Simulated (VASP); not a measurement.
# LaAs (Fm-3m) in VASP: further runs

Runs on LaAs. Level: PBEsol. Tasks: relaxation of cell and atoms, single point.

Everything below comes from runs of VASP 6.6.1. Logs are shortened: lines on timing, memory, paths and dates and some standing lists are left out, and cuts for length are marked.

### 1 The cell of the first run

The structure is cubic, space group Fm-3m (No. 225). The conventional cell has a = 6.151 Å, b = 6.151 Å, c = 6.151 Å, α = 90.00°, β = 90.00°, γ = 90.00°. La (site symmetry m-3m) has 6 As at 3.08 Å within 4.0 Å. Within 4.0 Å of As (site symmetry m-3m) lie 6 La at 3.08 Å.

### 2 Relaxation of cell and atoms, PBEsol

Input file INCAR:

```
  PREC = Accurate
  ENCUT = 600
  EDIFF = 1E-7
  ISMEAR = -1
  SIGMA = 0.1
  LREAL = F
  LASPH = T
  NELM = 80
  ALGO = Normal
  ISIF = 3
  LWAVE = F
  LCHARG = F
  GGA = PS
  IBRION = 2
  NSW = 100
  EDIFFG = -0.002
```

Input file KPOINTS:

```
Automatic mesh
0
Gamma
  14 14 14
```

Input file POSCAR:

```
LaAs
1.0
    0.0000000000      3.0755000000      3.0755000000
    3.0755000000      0.0000000000      3.0755000000
    3.0755000000      3.0755000000      0.0000000000
La As
1 1
Direct
    0.5000000000      0.5000000000      0.5000000000
    0.0000000000      0.0000000000      0.0000000000
```

Potentials or basis: VASP PAW PBE potentials, release 64 (La, As).

Started as:

```console
cat potpaw_PBE.64/La/POTCAR potpaw_PBE.64/As/POTCAR > POTCAR
mpirun -np 1 vasp_std > vasp.out
```

OUTCAR:

```text
PREC = Accurate
   ENCUT = 600
   EDIFF = 1E-7
   ISMEAR = -1
   LREAL = F
   LASPH = T
   NELM = 80
   ISIF = 3
   GGA = PS
   IBRION = 2
   NSW = 100
   EDIFFG = -0.002

 ion  position               nearest neighbor table
   1  0.500  0.500  0.500-   2 3.08   2 3.08   2 3.08   2 3.08   2 3.08   2 3.08
   2  0.000  0.000  0.000-   1 3.08   1 3.08   1 3.08   1 3.08   1 3.08   1 3.08

  LATTYP: Found a face centered cubic cell.
 ALAT       =     6.1510000000

  Lattice vectors:

 A1 = (   0.0000000000,   3.0755000000,   3.0755000000)
 A2 = (   3.0755000000,   0.0000000000,   3.0755000000)
 A3 = (   3.0755000000,   3.0755000000,   0.0000000000)

Analysis of symmetry for initial positions (statically):
=====================================================================
 Subroutine PRICEL returns:
 Original cell was already a primitive cell.

 Routine SETGRP: Setting up the symmetry group for a
 face centered cubic supercell.

 Subroutine GETGRP returns: Found 48 space group operations
 (whereof 48 operations were pure point group operations)
 out of a pool of 48 trial point group operations.

The static configuration has the point symmetry O_h .

Analysis of symmetry for dynamics (positions and initial velocities):
=====================================================================
 Subroutine PRICEL returns:
 Original cell was already a primitive cell.

 Routine SETGRP: Setting up the symmetry group for a
 face centered cubic supercell.

 Subroutine GETGRP returns: Found 48 space group operations
 (whereof 48 operations were pure point group operations)
 out of a pool of 48 trial point group operations.

The dynamic configuration has the point symmetry O_h .

 Subroutine INISYM returns: Found 48 space group operations
 (whereof 48 operations are pure point group operations),
 and found     1 'primitive' translations

----------------------------------------------------------------------------------------

                                     Primitive cell

  volume of cell :      58.1805

  direct lattice vectors                    reciprocal lattice vectors
     0.000000000  3.075500000  3.075500000    -0.162575191  0.162575191  0.162575191
     3.075500000  0.000000000  3.075500000     0.162575191 -0.162575191  0.162575191
     3.075500000  3.075500000  0.000000000     0.162575191  0.162575191 -0.162575191

  length of vectors
     4.349413811  4.349413811  4.349413811     0.281588491  0.281588491  0.281588491

  position of ions in fractional coordinates (direct lattice)
     0.500000000  0.500000000  0.500000000
     0.000000000  0.000000000  0.000000000

  ion indices of the primitive-cell ions
   primitive index   ion index
                 1           1
                 2           2

----------------------------------------------------------------------------------------

 KPOINTS: Automatic mesh

Automatic generation of k-mesh.
 Grid dimensions read from file:
 generate k-points for:   14   14   14

 Generating k-lattice:

  Cartesian coordinates                     Fractional coordinates (reciprocal lattice)
    -0.011612514  0.011612514  0.011612514     0.071428571  0.000000000  0.000000000
     0.011612514 -0.011612514  0.011612514     0.000000000  0.071428571  0.000000000
     0.011612514  0.011612514 -0.011612514     0.000000000  0.000000000  0.071428571

  Length of vectors
     0.020113464  0.020113464  0.020113464

  Shift w.r.t. Gamma in fractional coordinates (k-lattice)
     0.000000000  0.000000000  0.000000000

 Subroutine IBZKPT returns following result:
 ===========================================

 Found    104 irreducible k-points:

 Following reciprocal coordinates:
            Coordinates               Weight
  0.000000  0.000000  0.000000      1.000000
  0.071429  0.000000  0.000000      8.000000
  0.142857  0.000000  0.000000      8.000000
  0.214286  0.000000  0.000000      8.000000
  0.285714  0.000000  0.000000      8.000000
  0.357143  0.000000  0.000000      8.000000
[... 16 lines left out ...]
  0.214286  0.142857  0.000000     24.000000
  0.285714  0.142857  0.000000     24.000000
 [... further k-points ...]
   k-points           NKPTS =    104   k-points in BZ     NKDIM =    104   number of bands    NBANDS=     12
   number of dos      NEDOS =    301   number of ions     NIONS =      2
   total plane-waves  NPLWV =  46656
   dimension x,y,z NGX =    36 NGY =   36 NGZ =   36
   dimension x,y,z NGXF=    72 NGYF=   72 NGZF=   72
   ions per type =               1   1
   NGX,Y,Z   is equivalent  to a cutoff of  13.76, 13.76, 13.76 a.u.
   NGXF,Y,Z  is equivalent  to a cutoff of  27.52, 27.52, 27.52 a.u.
 SYSTEM =  unknown system
   PREC   = accura    normal or accurate (medium, high low for compatibility)
   ISTART =      0    job   : 0-new  1-cont  2-samecut
   ICHARG =      2    charge: 1-file 2-atom 10-const
   ISPIN  =      1    spin polarized calculation?
   LNONCOLLINEAR =      F non collinear calculations
   LSORBIT =      F    spin-orbit coupling
   LASPH  =      T    aspherical Exc in radial PAW
   ENCUT  =  600.0 eV  44.10 Ry    6.64 a.u.   8.69  8.69  8.69*2*pi/ulx,y,z
   NELM   =     80;   NELMIN=  2; NELMDL= -5     # of ELM steps
   EDIFF  = 0.1E-06   stopping-criterion for ELM
   LREAL  =      F    real-space projection
   EDIFFG = -.2E-02   stopping-criterion for IOM
   NSW    =    100    number of steps for IOM
   IBRION =      2    ionic relax: 0-MD 1-quasi-New 2-CG
   NFREE  =      1    steps in history (QN), initial steepest desc. (CG)
   ISIF   =      3    stress and relaxation
   ISYM   =      2    0-nonsym 1-usesym 2-fastsym
   POTIM  = 0.5000    time-step for ionic-motion
   TEBEG  =    0.0;   TEEND  =   0.0 temperature during run
   PSTRESS=    0.0 pullay stress
   NELECT =      16.0000    total number of electrons
   NUPDOWN=      -1.0000    fix difference up-down
   EMIN   =  10.00;   EMAX   =-10.00  energy-range for DOS
   EFERMI =   0.00;   METHOD = LEGACY
   ISMEAR =    -1;   SIGMA  =   0.10  broadening in eV -4-tet -1-fermi 0-gaus
   EFERMI_NEDOS =   21; number of points for ismear=-14 and -15
   IALGO  =     38    algorithm
   IMIX   =      4    mixing-type and parameters
     AMIX     =   0.40;   BMIX     =  1.00
     AMIX_MAG =   1.60;   BMIX_MAG =  1.00
  volume/ion in A,a.u.               =      29.09       196.31
  Fermi-wavevector in a.u.,A,eV,Ry     =   1.064606  2.011814 15.420665  1.133387
  Thomas-Fermi vector in A             =   2.200131
   LORBIT       =      0    0 simple, 1 ext, 2 COOP (PROOUT), +10 PAW based schemes
   GGA     = PS    functional components
   LHFCALC =     F    Hartree Fock is set to
   AEXX    =    0.0000 exact exchange contribution
   IVDW    =     0    specifies the selected vdW correction
   LEPSILON=     F    determine dielectric tensor
   LRPA    =     F    only Hartree local field effects (RPA)
 conjugate gradient relaxation of ions
 non-spin polarized calculation
  energy-cutoff  :      600.00
  volume of cell :       58.18
 maximum number of plane-waves:      1964
   NGX = 17   NGY = 17   NGZ = 17

--------------------------------------- Ionic step        1  -------------------------------------------

 number of electron      16.0000000 magnetization

 Free energy of the ion-electron system (eV)
  ---------------------------------------------------
  ext. energy  EPLUGINS =         0.00000000
  ---------------------------------------------------
  free energy    TOTEN  =       -13.53343009 eV

  energy without entropy =      -13.52475319  energy(sigma->0) =      -13.52909164

------------------------ aborting loop because EDIFF is reached ----------------------------------------

  FORCE on cell =-STRESS in cart. coord.  units (eV):
  Direction    XX          YY          ZZ          XY          YZ          ZX
  --------------------------------------------------------------------------------------
  -------------------------------------------------------------------------------------
  Total       -0.4966839     -0.4966839     -0.4966839     -0.0000000     -0.0000000      0.0000000
  in kB      -13.6777113    -13.6777113    -13.6777113     -0.0000000     -0.0000000      0.0000000
  external PRESSURE =     -13.6777113 kB  Pullay stress =       0.0000000 kB
[... 57 lines left out ...]
  energy  without entropy=      -13.5257936963  energy(sigma->0) =      -13.53044237

--------------------------------------- Ionic step        3  -------------------------------------------

 number of electron      16.0000000 magnetization

 Free energy of the ion-electron system (eV)
  ---------------------------------------------------
  ext. energy  EPLUGINS =         0.00000000
  ---------------------------------------------------
  free energy    TOTEN  =       -13.53843337 eV

  energy without entropy =      -13.52941425  energy(sigma->0) =      -13.53392381

 E-fermi :   6.0988     XC(G=0):  -9.8636

 val. band max:        6.0646914235   @ k =   0.0714   0.0714   0.0000
 cond. band min:       6.1690950796   @ k =   0.0000   0.0000   0.0000
 fundamental gap:      0.1044036561
 Fermi energy:         6.0988482310

 k-point     1 :       0.0000    0.0000    0.0000
  band No.  band energies     occupation
      1     -25.8989      2.00000
      2      -9.4601      2.00000
      3      -9.4601      2.00000
      4      -9.4601      2.00000
      5      -3.8822      2.00000
      6       6.1691      0.66253
      7       6.1691      0.66253
      8       6.1691      0.66253
      9       7.6537      0.00000
     10       7.6537      0.00000
     11       7.6537      0.00000
     12       8.5546      0.00000
[... 331 lines left out ...]
 k-point    24 :       0.2857    0.1429    0.0000
  band No.  band energies     occupation
      1     -25.8737      2.00000
      2      -9.7941      2.00000
      3      -9.5225      2.00000
      4      -9.5104      2.00000
      5      -3.2204      2.00000
      6       3.9233      2.00000
      7       5.1637      1.99983
      8       5.3810      1.99847
      9       7.1767      0.00004
     10       8.5480      0.00000
     11       8.6223      0.00000
     12       8.8525      0.00000

 [... further k-points ...]
[... 5 lines left out ...]
  --------------------------------------------------------------------------------------
  -------------------------------------------------------------------------------------
  Total        0.0003991      0.0003991      0.0003991     -0.0000000      0.0000000      0.0000000
  in kB        0.0112111      0.0112111      0.0112111     -0.0000000      0.0000000      0.0000000
  external PRESSURE =       0.0112111 kB  Pullay stress =       0.0000000 kB
[... 17 lines left out ...]
  FREE ENERGIE OF THE ION-ELECTRON SYSTEM (eV)
  ---------------------------------------------------
  free  energy   TOTEN  =       -13.5384333675 eV

  energy  without entropy=      -13.5294142518  energy(sigma->0) =      -13.53392381

 reached required accuracy - stopping structural energy minimisation
```

It took 2 min on 1 thread of Intel Xeon 6975P-C (Granite Rapids), shared host; peak memory 0.32 GiB.

What came out:

```
Free energy                           : -13.5384 eV
Relaxed volume                        : 28.51 Å³/atom
Relaxed cell                          : a = 4.321 Å, b = 4.321 Å, c = 4.321 Å, α = 60.00°, β = 60.00°, γ = 60.00°
Space group after relaxing (to 0.1 Å) : Fm-3m (No. 225)
Energy gained by relaxing             : 2.5 meV/atom
Ionic steps                           : 3
Pressure after relaxing               : 0.0 GPa
Band gap on the k mesh                : zero (bands 8 and 9 overlap by 0.30 eV)
```

Step by step:
```tsv
step	energy change (eV)	largest force (eV/Å)	pressure (GPa)	volume (Å³)
1	0.0000	0.0000	-1.37	58.18
2	-0.0017	0.0000	1.19	56.11
3	-0.0050	0.0000	0.00	57.03
```

Final structure:
```cif
data_structure
_symmetry_space_group_name_H-M 'P 1'
_symmetry_Int_Tables_number 1
_cell_length_a 4.3205
_cell_length_b 4.3205
_cell_length_c 4.3205
_cell_angle_alpha 60.000
_cell_angle_beta 60.000
_cell_angle_gamma 60.000
_cell_volume 57.03
loop_
_atom_site_label
_atom_site_type_symbol
_atom_site_fract_x
_atom_site_fract_y
_atom_site_fract_z
_atom_site_occupancy
La1 La 0.50000 0.50000 0.50000 1
As1 As 0.00000 0.00000 0.00000 1
```

Levels at points of the mesh, in eV from the Fermi level:
| k point | band 6 | band 7 | band 8 | band 9 | band 10 | band 11 |
| --- | --- | --- | --- | --- | --- | --- |
| (0.00, 0.00, 0.00) | 0.07 | 0.07 | 0.07 | 1.55 | 1.55 | 1.55 |
| (0.50, 0.00, 0.00) | -3.31 | -1.81 | -1.81 | 2.30 | 2.62 | 2.62 |
| (0.50, 0.50, 0.00) | -1.16 | -0.29 | -0.22 | -0.22 | 2.74 | 2.77 |

Caveat: the PAW data sets were made with another functional, which shifts forces and pressure a little; spin-orbit coupling is left out, which moves the levels of the heavy elements.

### 3 Single point, PBEsol

This run uses another cell than the first one, of 24.42 Å³/atom.

Input file INCAR:

```
SYSTEM = LaAs
  PREC = Accurate
  ENCUT = 520
  EDIFF = 1E-6
  ISMEAR = -1
  SIGMA = 0.1
  LREAL = .FALSE.
  LASPH = .TRUE.
  NELM = 80
  ALGO = Normal
  ISIF = 2
  LWAVE = .FALSE.
  LCHARG = .TRUE.
  GGA = PS
  LELF = .TRUE.
  LVHAR = .TRUE.
  NBANDS = 15
```

Input file KPOINTS:

```
Automatic mesh
0
G
  14 14 14
  0 0 0
```

Input file POSCAR:

```
LaAs
1.0
    0.0000000000      2.9012087601      2.9012087601
    2.9012087601      0.0000000000      2.9012087601
    2.9012087601      2.9012087601      0.0000000000
La As
1 1
Direct
    0.5000000000      0.5000000000      0.5000000000
    0.0000000000      0.0000000000      0.0000000000
```

Potentials or basis: VASP PAW PBE potentials, release 64 (La, As).

Started as:

```console
cat potpaw_PBE.64/La/POTCAR potpaw_PBE.64/As/POTCAR > POTCAR
mpirun -np 1 vasp_std > vasp.out
```

Run time: 33 s. Hardware: 1 thread of Intel Xeon 6975P-C (Granite Rapids), shared host; peak memory 0.25 GiB.

It converged, with:

| Item | Value |
| --- | --- |
| Free energy | -13.1989 eV |
| Pressure | 15.1 GPa |
| Band gap on the k mesh | zero (bands 8 and 9 overlap by 0.28 eV) |

Levels at points of the mesh, in eV from the Fermi level:
| k point | band 5 | band 6 | band 7 | band 8 | band 9 | band 10 | band 11 | band 12 |
| --- | --- | --- | --- | --- | --- | --- | --- | --- |
| (0.00, 0.00, 0.00) | -10.31 | 0.12 | 0.12 | 0.12 | 1.53 | 1.53 | 1.53 | 2.72 |
| (0.50, 0.00, 0.00) | -8.20 | -3.70 | -2.16 | -2.16 | 2.66 | 3.15 | 3.15 | 3.57 |
| (0.50, 0.50, 0.00) | -10.01 | -0.77 | -0.67 | -0.01 | -0.01 | 3.33 | 3.38 | 3.49 |

Caveat: the cell stands under pressure; the PAW data sets were made with another functional, which shifts forces and pressure a little; spin-orbit coupling is left out, which moves the levels of the heavy elements.

### 4 Single point, PBEsol

This run uses another cell than the first one, of 25.49 Å³/atom.

Input file INCAR:

```
PREC = Accurate
ENCUT = 520
EDIFF = 1E-7
ISMEAR = -1
SIGMA = 0.1
LREAL = False
LASPH = True
NELM = 80
ALGO = Normal
ISIF = 2
LWAVE = False
LCHARG = False
GGA = PS
NBANDS = 15
```

Input file KPOINTS:

```
Automatic mesh
0
Gamma
  14 14 14
```

Input file POSCAR:

```
LaAs
1.0
    0.0000000000      2.9428276885      2.9428276885
    2.9428276885      0.0000000000      2.9428276885
    2.9428276885      2.9428276885      0.0000000000
La As
1 1
Direct
    0.5000000000      0.5000000000      0.5000000000
    0.0000000000      0.0000000000      0.0000000000
```

Started as:

```console
cat potpaw_PBE.64/La/POTCAR potpaw_PBE.64/As/POTCAR > POTCAR
mpirun -np 1 vasp_std > vasp.out
```

Run time: 35 s. Hardware: 1 thread of Intel Xeon 6975P-C (Granite Rapids), shared host; peak memory 0.25 GiB.

It converged, with:

- Free energy: -13.3651 eV
- Pressure: 10.0 GPa
- Band gap on the k mesh: zero (bands 8 and 9 overlap by 0.32 eV)

Levels at points of the mesh, in eV from the Fermi level:
| k point | band 5 | band 6 | band 7 | band 8 | band 9 | band 10 | band 11 | band 12 |
| --- | --- | --- | --- | --- | --- | --- | --- | --- |
| (0.00, 0.00, 0.00) | -10.21 | 0.12 | 0.12 | 0.12 | 1.55 | 1.55 | 1.55 | 2.67 |
| (0.50, 0.00, 0.00) | -8.32 | -3.58 | -2.05 | -2.05 | 2.58 | 3.02 | 3.02 | 3.40 |
| (0.50, 0.50, 0.00) | -9.88 | -0.90 | -0.55 | -0.07 | -0.07 | 3.18 | 3.22 | 3.33 |

Caveat: the cell stands under pressure; the PAW data sets were made with another functional, which shifts forces and pressure a little; spin-orbit coupling is left out, which moves the levels of the heavy elements.

### 5 Summary

```tsv
task	cell	cutoff (eV)	gap on the mesh (eV)	pressure (GPa)
relaxation of cell and atoms	relaxed from a = 4.349 Å, angles 60.0°, 2 atoms	600	none	0.0
single point	a = 4.103 Å, angles 60.0°, 2 atoms	520	none	15.1
single point	a = 4.162 Å, angles 60.0°, 2 atoms	520	none	10.0
```

Alike in all rows: level PBEsol; potentials or basis VASP PAW PBE potentials, release 64 (La, As); no spin polarisation; k mesh 14 × 14 × 14; smearing fermi-dirac 0.1 eV.

Caveats: the PAW data sets were made with another functional, which shifts forces and pressure a little; spin-orbit coupling is left out, which moves the levels of the heavy elements; the cell stands under pressure (at least some runs).

Absolute energies hang on the potentials; compare differences alone.
